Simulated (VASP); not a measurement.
# ZrHg (P4/mmm) in VASP: further runs

Runs on ZrHg. Level: r2SCAN. Tasks: single point.

Everything below comes from runs of VASP 6.6.1. Logs are shortened: lines on timing, memory, paths and dates and some standing lists are left out, and cuts for length are marked.

## Step 1: The cell of the first run

The structure is tetragonal, space group P4/mmm (No. 123). The conventional cell has a = 3.322 Å, b = 3.322 Å, c = 3.742 Å, α = 90.00°, β = 90.00°, γ = 90.00°. Zr (site symmetry 4/mmm) has 8 Hg at 3.00 Å and 6 Zr at 3.32 to 3.74 Å within 4.0 Å. Within 4.0 Å of Hg (site symmetry 4/mmm) lie 8 Zr at 3.00 Å and 6 Hg at 3.32 to 3.74 Å.

## Step 2: Single point, r2SCAN

Input file POSCAR:

```
ZrHg
1.0
    3.3221846532      0.0000000000      0.0000000000
    0.0000000000      3.3221846532      0.0000000000
    0.0000000000      0.0000000000      3.7418123620
Zr Hg
1 1
Direct
    0.5000000000      0.5000000000      0.5000000000
    0.0000000000      0.0000000000      0.0000000000
```

Input file INCAR.step1:

```
PREC = Accurate
ENCUT = 550
ISMEAR = 0
SIGMA = 0.15
LREAL = F
LASPH = T
NELM = 120
NBANDS = 19
GGA = PE
ALGO = Normal
EDIFF = 1E-5
LWAVE = T
LCHARG = F
GGA_COMPAT = F
```

Input file INCAR.step2:

```
PREC = Accurate
ENCUT = 550
EDIFF = 1E-6
ISMEAR = 0
SIGMA = 0.15
LREAL = F
LASPH = T
NELM = 120
ALGO = Normal
ISIF = 2
LWAVE = F
LCHARG = F
METAGGA = R2SCAN
LMIXTAU = T
NBANDS = 19
ISTART = 1
GGA_COMPAT = F
```

Input file KPOINTS:

```
Automatic mesh
0
Gamma
  16 16 12
```

Potentials or basis: VASP PAW PBE potentials, release 64 (Zr_sv, Hg).

Run with:

```
> cat potpaw_PBE.64/Zr_sv/POTCAR potpaw_PBE.64/Hg/POTCAR > POTCAR
> cp INCAR.step1 INCAR
> mpirun -np 1 vasp_std > vasp.out
> cp INCAR.step2 INCAR
> mpirun -np 1 vasp_std > vasp.out
```

OUTCAR:

```text
PREC = Accurate
   ENCUT = 550
   EDIFF = 1E-6
   ISMEAR = 0
   LREAL = F
   LASPH = T
   NELM = 120
   ISIF = 2
   METAGGA = R2SCAN
   ISTART = 1

 ion  position               nearest neighbor table
   1  0.500  0.500  0.500-   2 3.00   2 3.00   2 3.00   2 3.00   2 3.00   2 3.00   2 3.00   2 3.00

   2  0.000  0.000  0.000-   1 3.00   1 3.00   1 3.00   1 3.00   1 3.00   1 3.00   1 3.00   1 3.00

  LATTYP: Found a simple tetragonal cell.
 ALAT       =     3.3221846532
 C/A-ratio  =     1.1263107722

  Lattice vectors:

 A1 = (   3.3221846532,   0.0000000000,   0.0000000000)
 A2 = (   0.0000000000,   3.3221846532,   0.0000000000)
 A3 = (   0.0000000000,   0.0000000000,   3.7418123620)

Analysis of symmetry for initial positions (statically):
=====================================================================
 Subroutine PRICEL returns:
 Original cell was already a primitive cell.

 Routine SETGRP: Setting up the symmetry group for a
 simple tetragonal supercell.

 Subroutine GETGRP returns: Found 16 space group operations
 (whereof 16 operations were pure point group operations)
 out of a pool of 16 trial point group operations.

The static configuration has the point symmetry D_4h.

Analysis of symmetry for dynamics (positions and initial velocities):
=====================================================================
 Subroutine PRICEL returns:
 Original cell was already a primitive cell.

 Routine SETGRP: Setting up the symmetry group for a
 simple tetragonal supercell.

 Subroutine GETGRP returns: Found 16 space group operations
 (whereof 16 operations were pure point group operations)
 out of a pool of 16 trial point group operations.

The dynamic configuration has the point symmetry D_4h.

 Subroutine INISYM returns: Found 16 space group operations
 (whereof 16 operations are pure point group operations),
 and found     1 'primitive' translations

----------------------------------------------------------------------------------------

                                     Primitive cell

  volume of cell :      41.2980

  direct lattice vectors                    reciprocal lattice vectors
     3.322184653  0.000000000  0.000000000     0.301006748  0.000000000  0.000000000
     0.000000000  3.322184653  0.000000000     0.000000000  0.301006748  0.000000000
     0.000000000  0.000000000  3.741812362     0.000000000  0.000000000  0.267250173

  length of vectors
     3.322184653  3.322184653  3.741812362     0.301006748  0.301006748  0.267250173

  position of ions in fractional coordinates (direct lattice)
     0.500000000  0.500000000  0.500000000
     0.000000000  0.000000000  0.000000000

  ion indices of the primitive-cell ions
   primitive index   ion index
                 1           1
                 2           2

----------------------------------------------------------------------------------------

 KPOINTS: Automatic mesh

Automatic generation of k-mesh.
 Grid dimensions read from file:
 generate k-points for:   16   16   12

 Generating k-lattice:

  Cartesian coordinates                     Fractional coordinates (reciprocal lattice)
     0.018812922  0.000000000  0.000000000     0.062500000  0.000000000  0.000000000
     0.000000000  0.018812922  0.000000000     0.000000000  0.062500000  0.000000000
     0.000000000  0.000000000  0.022270848     0.000000000  0.000000000  0.083333333

  Length of vectors
     0.018812922  0.018812922  0.022270848

  Shift w.r.t. Gamma in fractional coordinates (k-lattice)
     0.000000000  0.000000000  0.000000000

 Subroutine IBZKPT returns following result:
 ===========================================

 Found    315 irreducible k-points:

 Following reciprocal coordinates:
            Coordinates               Weight
  0.000000  0.000000  0.000000      1.000000
  0.062500  0.000000  0.000000      4.000000
  0.125000  0.000000  0.000000      4.000000
  0.187500  0.000000  0.000000      4.000000
  0.250000  0.000000  0.000000      4.000000
  0.312500  0.000000  0.000000      4.000000
[... 16 lines left out ...]
  0.437500  0.125000  0.000000      8.000000
  0.500000  0.125000  0.000000      4.000000
 [... further k-points ...]
   k-points           NKPTS =    315   k-points in BZ     NKDIM =    315   number of bands    NBANDS=     19
   number of dos      NEDOS =    301   number of ions     NIONS =      2
   total plane-waves  NPLWV =  23520
   dimension x,y,z NGX =    28 NGY =   28 NGZ =   30
   dimension x,y,z NGXF=    56 NGYF=   56 NGZF=   60
   ions per type =               1   1
   NGX,Y,Z   is equivalent  to a cutoff of  14.01, 14.01, 13.33 a.u.
   NGXF,Y,Z  is equivalent  to a cutoff of  28.02, 28.02, 26.66 a.u.
 SYSTEM =  unknown system
   PREC   = accura    normal or accurate (medium, high low for compatibility)
   ISTART =      1    job   : 0-new  1-cont  2-samecut
   ICHARG =      0    charge: 1-file 2-atom 10-const
   ISPIN  =      1    spin polarized calculation?
   LNONCOLLINEAR =      F non collinear calculations
   LSORBIT =      F    spin-orbit coupling
   LASPH  =      T    aspherical Exc in radial PAW
   ENCUT  =  550.0 eV  40.42 Ry    6.36 a.u.   6.35  6.35  7.16*2*pi/ulx,y,z
   NELM   =    120;   NELMIN=  2; NELMDL=  0     # of ELM steps
   EDIFF  = 0.1E-05   stopping-criterion for ELM
   LREAL  =      F    real-space projection
   EDIFFG = 0.1E-04   stopping-criterion for IOM
   NSW    =      0    number of steps for IOM
   IBRION =     -1    ionic relax: 0-MD 1-quasi-New 2-CG
   NFREE  =      0    steps in history (QN), initial steepest desc. (CG)
   ISIF   =      2    stress and relaxation
   ISYM   =      2    0-nonsym 1-usesym 2-fastsym
   POTIM  = 0.5000    time-step for ionic-motion
   TEBEG  =    0.0;   TEEND  =   0.0 temperature during run
   PSTRESS=    0.0 pullay stress
   NELECT =      24.0000    total number of electrons
   NUPDOWN=      -1.0000    fix difference up-down
   EMIN   =  10.00;   EMAX   =-10.00  energy-range for DOS
   EFERMI =   0.00;   METHOD = LEGACY
   ISMEAR =     0;   SIGMA  =   0.15  broadening in eV -4-tet -1-fermi 0-gaus
   EFERMI_NEDOS =   21; number of points for ismear=-14 and -15
   IALGO  =     38    algorithm
   IMIX   =      4    mixing-type and parameters
     AMIX     =   0.40;   BMIX     =  1.00
     AMIX_MAG =   1.60;   BMIX_MAG =  1.00
  volume/ion in A,a.u.               =      20.65       139.35
  Fermi-wavevector in a.u.,A,eV,Ry     =   1.366162  2.581671 25.393879  1.866397
  Thomas-Fermi vector in A             =   2.492326
   LORBIT       =      0    0 simple, 1 ext, 2 COOP (PROOUT), +10 PAW based schemes
   METAGGA = R2SCAN    functional components
   LHFCALC =     F    Hartree Fock is set to
   AEXX    =    0.0000 exact exchange contribution
   IVDW    =     0    specifies the selected vdW correction
   LEPSILON=     F    determine dielectric tensor
   LRPA    =     F    only Hartree local field effects (RPA)
 non-spin polarized calculation
 Gauss-broadening in eV      SIGMA  =   0.15
  energy-cutoff  :      550.00
  volume of cell :       41.30
 maximum number of plane-waves:      1232
 NGX is ok and might be reduce to    28
   NGX = 13   NGY = 13   NGZ = 15

 number of electron      24.0000000 magnetization

 Free energy of the ion-electron system (eV)
  ---------------------------------------------------
  ext. energy  EPLUGINS =         0.00000000
  ---------------------------------------------------
  free energy    TOTEN  =       -72.48989575 eV

  energy without entropy =      -72.47233352  energy(sigma->0) =      -72.48111464

 E-fermi :   7.2874     XC(G=0): -12.6308

 val. band max:        7.2859975146   @ k =   0.4375   0.3125   0.0833
 cond. band min:       7.2884430778   @ k =   0.4375   0.1250   0.1667
 fundamental gap:      0.0024455632
 Fermi energy:         7.2873754101

 k-point     1 :       0.0000    0.0000    0.0000
  band No.  band energies     occupation
      1     -43.5280      2.00000
      2     -20.8883      2.00000
      3     -20.6468      2.00000
      4     -20.6468      2.00000
      5      -1.9738      2.00000
      6      -1.3516      2.00000
[... 11 lines left out ...]
     18      13.9138      0.00000
     19      17.7289      0.00000

 k-point     2 :       0.0625    0.0000    0.0000
  band No.  band energies     occupation
      1     -43.5267      2.00000
      2     -20.8870      2.00000
      3     -20.6634      2.00000
      4     -20.6456      2.00000
      5      -1.8996      2.00000
      6      -1.3237      2.00000
[... 11 lines left out ...]
     18      14.2028      0.00000
     19      18.0051      0.00000

 k-point     3 :       0.1250    0.0000    0.0000
  band No.  band energies     occupation
      1     -43.5230      2.00000
      2     -20.8835      2.00000
      3     -20.7105      2.00000
      4     -20.6422      2.00000
      5      -1.6908      2.00000
      6      -1.2401      2.00000
[... 11 lines left out ...]
     18      14.8935      0.00000
     19      18.4084      0.00000

 k-point     4 :       0.1875    0.0000    0.0000
  band No.  band energies     occupation
      1     -43.5174      2.00000
      2     -20.8782      2.00000
      3     -20.7802      2.00000
      4     -20.6372      2.00000
      5      -1.4260      2.00000
      6      -1.0970      2.00000
[... 11 lines left out ...]
     18      15.7811      0.00000
     19      18.4969      0.00000

 k-point     5 :       0.2500    0.0000    0.0000
  band No.  band energies     occupation
      1     -43.5108      2.00000
      2     -20.8719      2.00000
      3     -20.8613      2.00000
      4     -20.6312      2.00000
      5      -1.2550      2.00000
      6      -0.9523      2.00000
[... 11 lines left out ...]
     18      16.7822      0.00000
     19      18.2635      0.00000
[... 334 lines left out ...]
      2     -20.9329      2.00000
      3     -20.8594      2.00000
      4     -20.6846      2.00000
      5      -0.9805      2.00000
      6      -0.7978      2.00000
[... 11 lines left out ...]
     18      16.1476      0.00000
     19      18.2059      0.00000

 k-point    22 :       0.3750    0.1250    0.0000
  band No.  band energies     occupation
      1     -43.4938      2.00000
      2     -20.9989      2.00000
      3     -20.8537      2.00000
      4     -20.6786      2.00000
      5      -0.9269      2.00000
      6      -0.6993      2.00000
[... 11 lines left out ...]
     18      17.1563      0.00000
     19      17.8243      0.00000

 k-point    23 :       0.4375    0.1250    0.0000
  band No.  band energies     occupation
      1     -43.4901      2.00000
      2     -21.0426      2.00000
      3     -20.8499      2.00000
      4     -20.6746      2.00000
      5      -0.8902      2.00000
      6      -0.6726      2.00000
[... 11 lines left out ...]
     18      17.6866      0.00000
     19      18.1929      0.00000

 k-point    24 :       0.5000    0.1250    0.0000
  band No.  band energies     occupation
      1     -43.4888      2.00000
      2     -21.0579      2.00000
      3     -20.8485      2.00000
      4     -20.6732      2.00000
      5      -0.8770      2.00000
      6      -0.6833      2.00000
[... 11 lines left out ...]
     18      17.8436      0.00000
     19      18.8061      0.00000

 [... further k-points ...]
[... 5 lines left out ...]
  --------------------------------------------------------------------------------------
  -------------------------------------------------------------------------------------
  Total        1.1622278      1.1622278      1.5963973      0.0000000     -0.0000000      0.0000000
  in kB       45.0891771     45.0891771     61.9329875      0.0000000     -0.0000000      0.0000000
  external PRESSURE =      50.7037806 kB  Pullay stress =       0.0000000 kB

 VOLUME and BASIS-vectors are now :
 -----------------------------------------------------------------------------
  energy-cutoff  :      550.00
  volume of cell :       41.30
      direct lattice vectors                 reciprocal lattice vectors
     3.322184653  0.000000000  0.000000000     0.301006748  0.000000000  0.000000000
     0.000000000  3.322184653  0.000000000     0.000000000  0.301006748  0.000000000
     0.000000000  0.000000000  3.741812362     0.000000000  0.000000000  0.267250173

 POSITION                                       TOTAL-FORCE (eV/Angst)
 -----------------------------------------------------------------------------------
      1.66109      1.66109      1.87091         0.000000      0.000000      0.000000
      0.00000      0.00000      0.00000         0.000000      0.000000      0.000000
 -----------------------------------------------------------------------------------
    total drift:                               -0.000000      0.000000      0.000000

  FREE ENERGIE OF THE ION-ELECTRON SYSTEM (eV)
  ---------------------------------------------------
  free  energy   TOTEN  =       -72.4898957505 eV

  energy  without entropy=      -72.4723335212  energy(sigma->0) =      -72.48111464
```

It took 12 min on 1 thread of Intel Xeon 6975P-C (Granite Rapids), shared host; peak memory 0.38 GiB.

Results:

| Quantity | Value |
| --- | --- |
| Free energy | -72.4899 eV |
| Pressure | 5.1 GPa |
| Band gap on the k mesh | zero (bands 12 and 13 overlap by 1.37 eV) |

Stress tensor (GPa, compression positive):
```
4.51 0.00 0.00
0.00 4.51 0.00
0.00 0.00 6.19
```

Levels at points of the mesh, in eV from the Fermi level:
| k point | band 10 | band 11 | band 12 | band 13 | band 14 | band 15 |
| --- | --- | --- | --- | --- | --- | --- |
| (0.00, 0.00, 0.00) | -7.39 | -0.52 | -0.13 | 3.42 | 3.42 | 3.72 |
| (0.50, 0.00, 0.00) | -4.70 | -4.20 | -0.68 | -0.35 | 1.20 | 3.04 |
| (0.50, 0.50, 0.00) | -4.02 | -0.25 | -0.25 | 1.08 | 2.30 | 2.30 |
| (0.00, 0.00, 0.50) | -5.90 | -4.56 | -1.06 | 1.21 | 1.21 | 3.22 |
| (0.50, 0.00, 0.50) | -4.83 | -1.09 | -0.56 | -0.06 | 2.70 | 3.10 |
| (0.50, 0.50, 0.50) | -2.77 | -2.56 | -2.56 | -0.83 | 3.87 | 4.96 |

Caveat: the pressure is far from zero, so the cell isn’t at rest at this level; the potentials were made for another functional, which shifts forces and pressure; spin-orbit coupling is left out, which moves the levels of the heavy elements.

## Step 3: Single point, r2SCAN

Input file POSCAR:

```
ZrHg
1.0
    2.9614403829      0.0000000000      0.0000000000
    0.0000000000      2.9614403829      0.0000000000
    0.0000000000      0.0000000000      4.7089442885
Zr Hg
1 1
Direct
    0.5000000000      0.5000000000      0.5000000000
    0.0000000000      0.0000000000      0.0000000000
```

Input file INCAR.step1:

```
  PREC = Accurate
  ENCUT = 550
  ISMEAR = 0
  SIGMA = 0.15
  LREAL = F
  LASPH = T
  NELM = 120
  NBANDS = 19
  GGA = PE
  ALGO = Normal
  EDIFF = 1E-5
  LWAVE = T
  LCHARG = F
  GGA_COMPAT = F
```

Input file INCAR.step2:

```
  PREC = Accurate
  ENCUT = 550
  EDIFF = 1E-6
  ISMEAR = 0
  SIGMA = 0.15
  LREAL = F
  LASPH = T
  NELM = 120
  ALGO = Normal
  ISIF = 2
  LWAVE = F
  LCHARG = F
  METAGGA = R2SCAN
  LMIXTAU = T
  NBANDS = 19
  ISTART = 1
  GGA_COMPAT = F
```

Input file KPOINTS:

```
regular mesh
0
Gamma
  16 16 12
```

Potentials or basis: VASP PAW PBE potentials, release 64 (Zr_sv, Hg).

Run with:

```
> cat potpaw_PBE.64/Zr_sv/POTCAR potpaw_PBE.64/Hg/POTCAR > POTCAR
> cp INCAR.step1 INCAR
> mpirun -np 1 vasp_std > vasp.out
> cp INCAR.step2 INCAR
> mpirun -np 1 vasp_std > vasp.out
```

It took 8.1 min on 1 thread of Intel Xeon 6975P-C (Granite Rapids), shared host; peak memory 0.38 GiB.

Results (log left out):

```
Free energy            : -72.4325 eV
Pressure               : 2.9 GPa
Band gap on the k mesh : zero (bands 12 and 13 overlap by 1.90 eV)
```

Stress tensor (GPa, compression positive):
```
 6.61  0.00  0.00
 0.00  6.61  0.00
 0.00  0.00 -4.58
```

Levels at points of the mesh, in eV from the Fermi level:
```tsv
k point	band 9	band 10	band 11	band 12	band 13	band 14	band 15	band 16
(0.00, 0.00, 0.00)	-7.22	-6.70	-1.46	-1.40	-0.13	3.94	3.94	5.60
(0.50, 0.00, 0.00)	-7.05	-3.45	-3.07	-2.16	-0.69	2.61	4.06	6.26
(0.50, 0.50, 0.00)	-5.97	-2.55	1.21	1.21	1.23	1.23	2.81	4.14
(0.00, 0.00, 0.50)	-7.12	-6.69	-4.91	-1.56	0.07	3.12	3.12	5.56
(0.50, 0.00, 0.50)	-7.10	-3.81	-1.59	-0.84	0.03	2.94	2.98	4.24
(0.50, 0.50, 0.50)	-5.97	-3.07	-1.72	-1.72	1.28	2.80	6.43	6.43
```

Caveat: the PAW data sets were made with another functional, which shifts forces and pressure a little; spin-orbit coupling is left out, which moves the levels of the heavy elements.
